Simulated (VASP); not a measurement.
# Li2Pd (P6/mmm) in VASP: notebook, part 2 of 2

VASP 6.6.1. The steps go on from the part before.

## 3. Single point, PBEsol

This run uses another cell than the first one, of 14.37 Å³/atom, 1.029 times its volume.

Contents of INCAR:

```
ALGO     = Fast           # electronic algorithm
EDIFF    = 1E-7           # SCF threshold, eV
ENCUT    = 520            # plane-wave cutoff, eV
GGA      = PS             # functional
ISIF     = 2              # what is computed and relaxed
ISMEAR   = 0              # smearing method
LASPH    = T              # aspherical terms in the spheres
LCHARG   = F              # write CHGCAR
LREAL    = F              # projectors in reciprocal space
LWAVE    = F              # write WAVECAR
NBANDS   = 15             # bands
NELM     = 60             # most SCF steps
PREC     = Accurate       # precision mode
SIGMA    = 0.1            # smearing width, eV
```

Contents of KPOINTS:

```
k-points
0
Gamma
  12 12 16
```

Contents of POSCAR:

```
Li2Pd
1.0
    4.3012230750      0.0000000000      0.0000000000
   -2.1506115375      3.7249684503      0.0000000000
    0.0000000000      0.0000000000      2.6912783325
Li Pd
2 1
Direct
    0.3333333333      0.6666666667      0.5000000000
    0.6666666667      0.3333333333      0.5000000000
    0.0000000000      0.0000000000      0.0000000000
```

Potentials or basis: VASP PAW PBE potentials, release 64 (Li_sv, Pd).

Started as:

```
> cat potpaw_PBE.64/Li_sv/POTCAR potpaw_PBE.64/Pd/POTCAR > POTCAR
> mpirun -np 1 vasp_std > vasp.out
```

OUTCAR:

```text
EDIFF = 1E-7
   ENCUT = 520
   GGA = PS
   ISIF = 2
   ISMEAR = 0
   LASPH = T
   LREAL = F
   NELM = 60
   PREC = Accurate

 ion  position               nearest neighbor table
   1  0.333  0.667  0.500-   2 2.48   2 2.48   2 2.48   3 2.82   3 2.82   3 2.82   3 2.82   3 2.82
                             3 2.82
   2  0.667  0.333  0.500-   1 2.48   1 2.48   1 2.48   3 2.82   3 2.82   3 2.82   3 2.82   3 2.82
                             3 2.82
   3  0.000  0.000  0.000-   1 2.82   2 2.82   1 2.82   2 2.82   2 2.82   2 2.82   1 2.82   1 2.82
                             2 2.82   2 2.82   1 2.82   1 2.82

  LATTYP: Found a hexagonal cell.
 ALAT       =     4.3012230750
 C/A-ratio  =     0.6257007101

  Lattice vectors:

 A1 = (   4.3012230750,   0.0000000000,   0.0000000000)
 A2 = (  -2.1506115375,   3.7249684503,   0.0000000000)
 A3 = (   0.0000000000,   0.0000000000,   2.6912783325)

Analysis of symmetry for initial positions (statically):
=====================================================================
 Subroutine PRICEL returns:
 Original cell was already a primitive cell.

 Routine SETGRP: Setting up the symmetry group for a
 hexagonal supercell.

 Subroutine GETGRP returns: Found 24 space group operations
 (whereof 24 operations were pure point group operations)
 out of a pool of 24 trial point group operations.

The static configuration has the point symmetry D_6h.

Analysis of symmetry for dynamics (positions and initial velocities):
=====================================================================
 Subroutine PRICEL returns:
 Original cell was already a primitive cell.

 Routine SETGRP: Setting up the symmetry group for a
 hexagonal supercell.

 Subroutine GETGRP returns: Found 24 space group operations
 (whereof 24 operations were pure point group operations)
 out of a pool of 24 trial point group operations.

The dynamic configuration has the point symmetry D_6h.

 Subroutine INISYM returns: Found 24 space group operations
[... 124 lines left out ...]
   GGA     = PS    functional components
   LHFCALC =     F    Hartree Fock is set to
   AEXX    =    0.0000 exact exchange contribution
   IVDW    =     0    specifies the selected vdW correction
   LEPSILON=     F    determine dielectric tensor
   LRPA    =     F    only Hartree local field effects (RPA)
 non-spin polarized calculation
 RMM-DIIS sequential band-by-band and
 Gauss-broadening in eV      SIGMA  =   0.10
  energy-cutoff  :      520.00
  volume of cell :       43.12
 maximum number of plane-waves:      1185
 NGX is ok and might be reduce to    32
   NGX = 15   NGY = 15   NGZ = 11

 number of electron      15.9999992 magnetization

 Free energy of the ion-electron system (eV)
  ---------------------------------------------------
  ext. energy  EPLUGINS =         0.00000000
  ---------------------------------------------------
  free energy    TOTEN  =       -10.87552818 eV

  energy without entropy =      -10.87240821  energy(sigma->0) =      -10.87396820

 E-fermi :   4.2642     XC(G=0):  -9.8310

 val. band max:        4.2064356332   @ k =   0.4167   0.1667   0.3750
 cond. band min:       4.2805408058   @ k =   0.3333   0.3333   0.3750
 fundamental gap:      0.0741051725
 Fermi energy:         4.2641831133

 k-point     1 :       0.0000    0.0000    0.0000
  band No.  band energies     occupation
      1     -40.9711      2.00000
      2     -40.8847      2.00000
      3      -0.8658      2.00000
      4       0.5827      2.00000
      5       1.3690      2.00000
      6       1.3690      2.00000
      7       3.2682      2.00000
      8       3.2682      2.00000
      9       8.1637      0.00000
     10       8.1637      0.00000
     11       9.5407      0.00000
     12       9.5407      0.00000
     13      12.9856      0.00000
     14      14.0234      0.00000
[... 401 lines left out ...]
      2     -40.9021      2.00000
      3      -0.1892      2.00000
      4       0.9008      2.00000
      5       1.5404      2.00000
      6       1.8776      2.00000
      7       3.0374      2.00000
      8       3.0957      2.00000
      9       4.3711      0.13063
     10       5.7286      0.00000
     11      10.8534      0.00000
     12      13.8411      0.00000
     13      14.8854      0.00000
     14      16.5577      0.00000
     15      18.0230      0.00000

 [... further k-points ...]
[... 5 lines left out ...]
  --------------------------------------------------------------------------------------
  -------------------------------------------------------------------------------------
  Total       -0.7701626     -0.7701626     -0.7744411      0.0000000      0.0000000     -0.0000000
  in kB      -28.6167164    -28.6167164    -28.7756925      0.0000000      0.0000000     -0.0000000
  external PRESSURE =     -28.6697084 kB  Pullay stress =       0.0000000 kB

 VOLUME and BASIS-vectors are now :
 -----------------------------------------------------------------------------
  energy-cutoff  :      520.00
  volume of cell :       43.12
      direct lattice vectors                 reciprocal lattice vectors
     4.301223075  0.000000000  0.000000000     0.232492010  0.134229325  0.000000000
    -2.150611538  3.724968450  0.000000000     0.000000000  0.268458650  0.000000000
     0.000000000  0.000000000  2.691278333     0.000000000  0.000000000  0.371570635

 POSITION                                       TOTAL-FORCE (eV/Angst)
 -----------------------------------------------------------------------------------
     -0.00000      2.48331      1.34564         0.000000      0.000000     -0.000000
      2.15061      1.24166      1.34564        -0.000000     -0.000000      0.000000
      0.00000      0.00000      0.00000         0.000000      0.000000      0.000000
 -----------------------------------------------------------------------------------
    total drift:                                0.000000     -0.000000     -0.000000

  FREE ENERGIE OF THE ION-ELECTRON SYSTEM (eV)
  ---------------------------------------------------
  free  energy   TOTEN  =       -10.8755281818 eV

  energy  without entropy=      -10.8724082094  energy(sigma->0) =      -10.87396820
```

OSZICAR:

```text
N       E                     dE             d eps       ncg     rms          rms(c)
DAV:   1     0.757705261099E+02    0.75771E+02   -0.69624E+03  5130   0.109E+03
DAV:   2    -0.382699085573E+01   -0.79598E+02   -0.71984E+02  6103   0.239E+02
DAV:   3    -0.111775882769E+02   -0.73506E+01   -0.72118E+01  9822   0.477E+01
[... 24 lines left out ...]
RMM:  28    -0.108755287775E+02    0.11033E-06   -0.42099E-08  3725   0.197E-03    0.422E-03
RMM:  29    -0.108755286491E+02    0.12842E-06    0.25630E-09  3435   0.185E-03    0.372E-03
RMM:  30    -0.108755284917E+02    0.15744E-06   -0.71305E-08  4356   0.197E-03    0.305E-03
RMM:  31    -0.108755282534E+02    0.23822E-06   -0.62138E-08  3943   0.193E-03    0.204E-03
RMM:  32    -0.108755281818E+02    0.71672E-07   -0.46014E-08  3622   0.170E-03
   1 F= -.10875528E+02 E0= -.10873968E+02  d E =-.311997E-02
```

It took 80 s on 1 thread of Intel Xeon 6975P-C (Granite Rapids), shared host; peak memory 0.23 GiB.

Results:

```yaml
Free_energy: -10.8755 eV
Band_gap_on_the_k_mesh: none (metal or under the smearing width)
```

Levels at points of the mesh, in eV from the Fermi level:
```
           k point  band 6  band 7  band 8  band 9  band 10  band 11
(0.00, 0.00, 0.00)   -2.90   -1.00   -1.00    3.90     3.90     5.28
(0.50, 0.00, 0.00)   -1.86   -1.75   -1.06   -1.01     0.70     6.63
(0.00, 0.00, 0.50)   -2.04   -2.04    0.83    1.82     6.57     6.57
(0.50, 0.00, 0.50)   -1.74   -1.09    0.76    1.43     3.86     6.66
```

Caveat: the cutoff is under 1.25 times the usual one of these potentials, so pressure, stress and relaxed cells hold a basis-set (Pulay) error; the PAW data sets were made with another functional, which shifts forces and pressure a little.

## 4. Single point, PBEsol

This run uses another cell than the first one, of 14.92 Å³/atom, 1.068 times its volume.

Contents of INCAR:

```
  PREC = Accurate
  ENCUT = 520
  EDIFF = 1E-6
  ISMEAR = 0
  SIGMA = 0.1
  LREAL = F
  LASPH = T
  NELM = 60
  ALGO = Normal
  ISIF = 2
  LWAVE = F
  LCHARG = T
  GGA = PS
  LELF = T
  LVHAR = T
  NBANDS = 15
```

Contents of KPOINTS:

```
Automatic mesh
0
Gamma
  12 12 16
```

Contents of POSCAR:

```
Li2Pd
1.0
    4.3660140130      0.0000000000      0.0000000000
   -2.1830070065      3.7810790485      0.0000000000
    0.0000000000      0.0000000000      2.7105605816
Li Pd
2 1
Direct
    0.3333333333      0.6666666667      0.5000000000
    0.6666666667      0.3333333333      0.5000000000
    0.0000000000      0.0000000000      0.0000000000
```

Started as:

```
> cat potpaw_PBE.64/Li_sv/POTCAR potpaw_PBE.64/Pd/POTCAR > POTCAR
> mpirun -np 1 vasp_std > vasp.out
```

Wall time 35 s (1 thread of Intel Xeon 6975P-C (Granite Rapids), shared host); peak memory 0.23 GiB.

Results (log left out):

* Free energy: -10.8409 eV
* Band gap on the k mesh: none (metal or under the smearing width)

Levels at points of the mesh, in eV from the Fermi level:
```
           k point  band 4  band 5  band 6  band 7  band 8  band 9  band 10  band 11  band 12  band 13
(0.00, 0.00, 0.00)   -3.56   -2.79   -2.79   -0.96   -0.96    3.78     3.78     5.10     5.10     8.44
(0.50, 0.00, 0.00)   -3.19   -2.10   -1.82   -1.73   -1.02   -0.97     0.70     6.34    11.59    12.05
(0.00, 0.00, 0.50)   -3.07   -2.89   -1.96   -1.96    0.84    1.77     6.49     6.49     6.96     9.97
(0.50, 0.00, 0.50)   -3.23   -2.32   -1.68   -1.07    0.81    1.46     3.76     6.45     6.83     7.07
```

Caveat: the cutoff is under 1.25 times the usual one of these potentials, so pressure, stress and relaxed cells hold a basis-set (Pulay) error; the PAW data sets were made with another functional, which shifts forces and pressure a little.

## 5. Overview

| cell | gap on the mesh (eV) |
| --- | --- |
| P6/mmm, 13.97 Å³/atom | none |
| P6/mmm, 14.37 Å³/atom | none |
| P6/mmm, 14.92 Å³/atom | none |

Alike in all rows: task single point; level PBEsol; potentials or basis VASP PAW PBE potentials, release 64 (Li_sv, Pd); no spin polarisation; k mesh 12 × 12 × 16; cutoff (eV) 520; smearing gaussian 0.1 eV.

Every run on the cell as given and a fine mesh finds a metal.

Caveats: the cutoff is under 1.25 times the usual one of these potentials, so pressure, stress and relaxed cells hold a basis-set (Pulay) error; the PAW data sets were made with another functional, which shifts forces and pressure a little.

Total energies depend on the potentials used, so only differences within one code and one set of settings carry meaning.
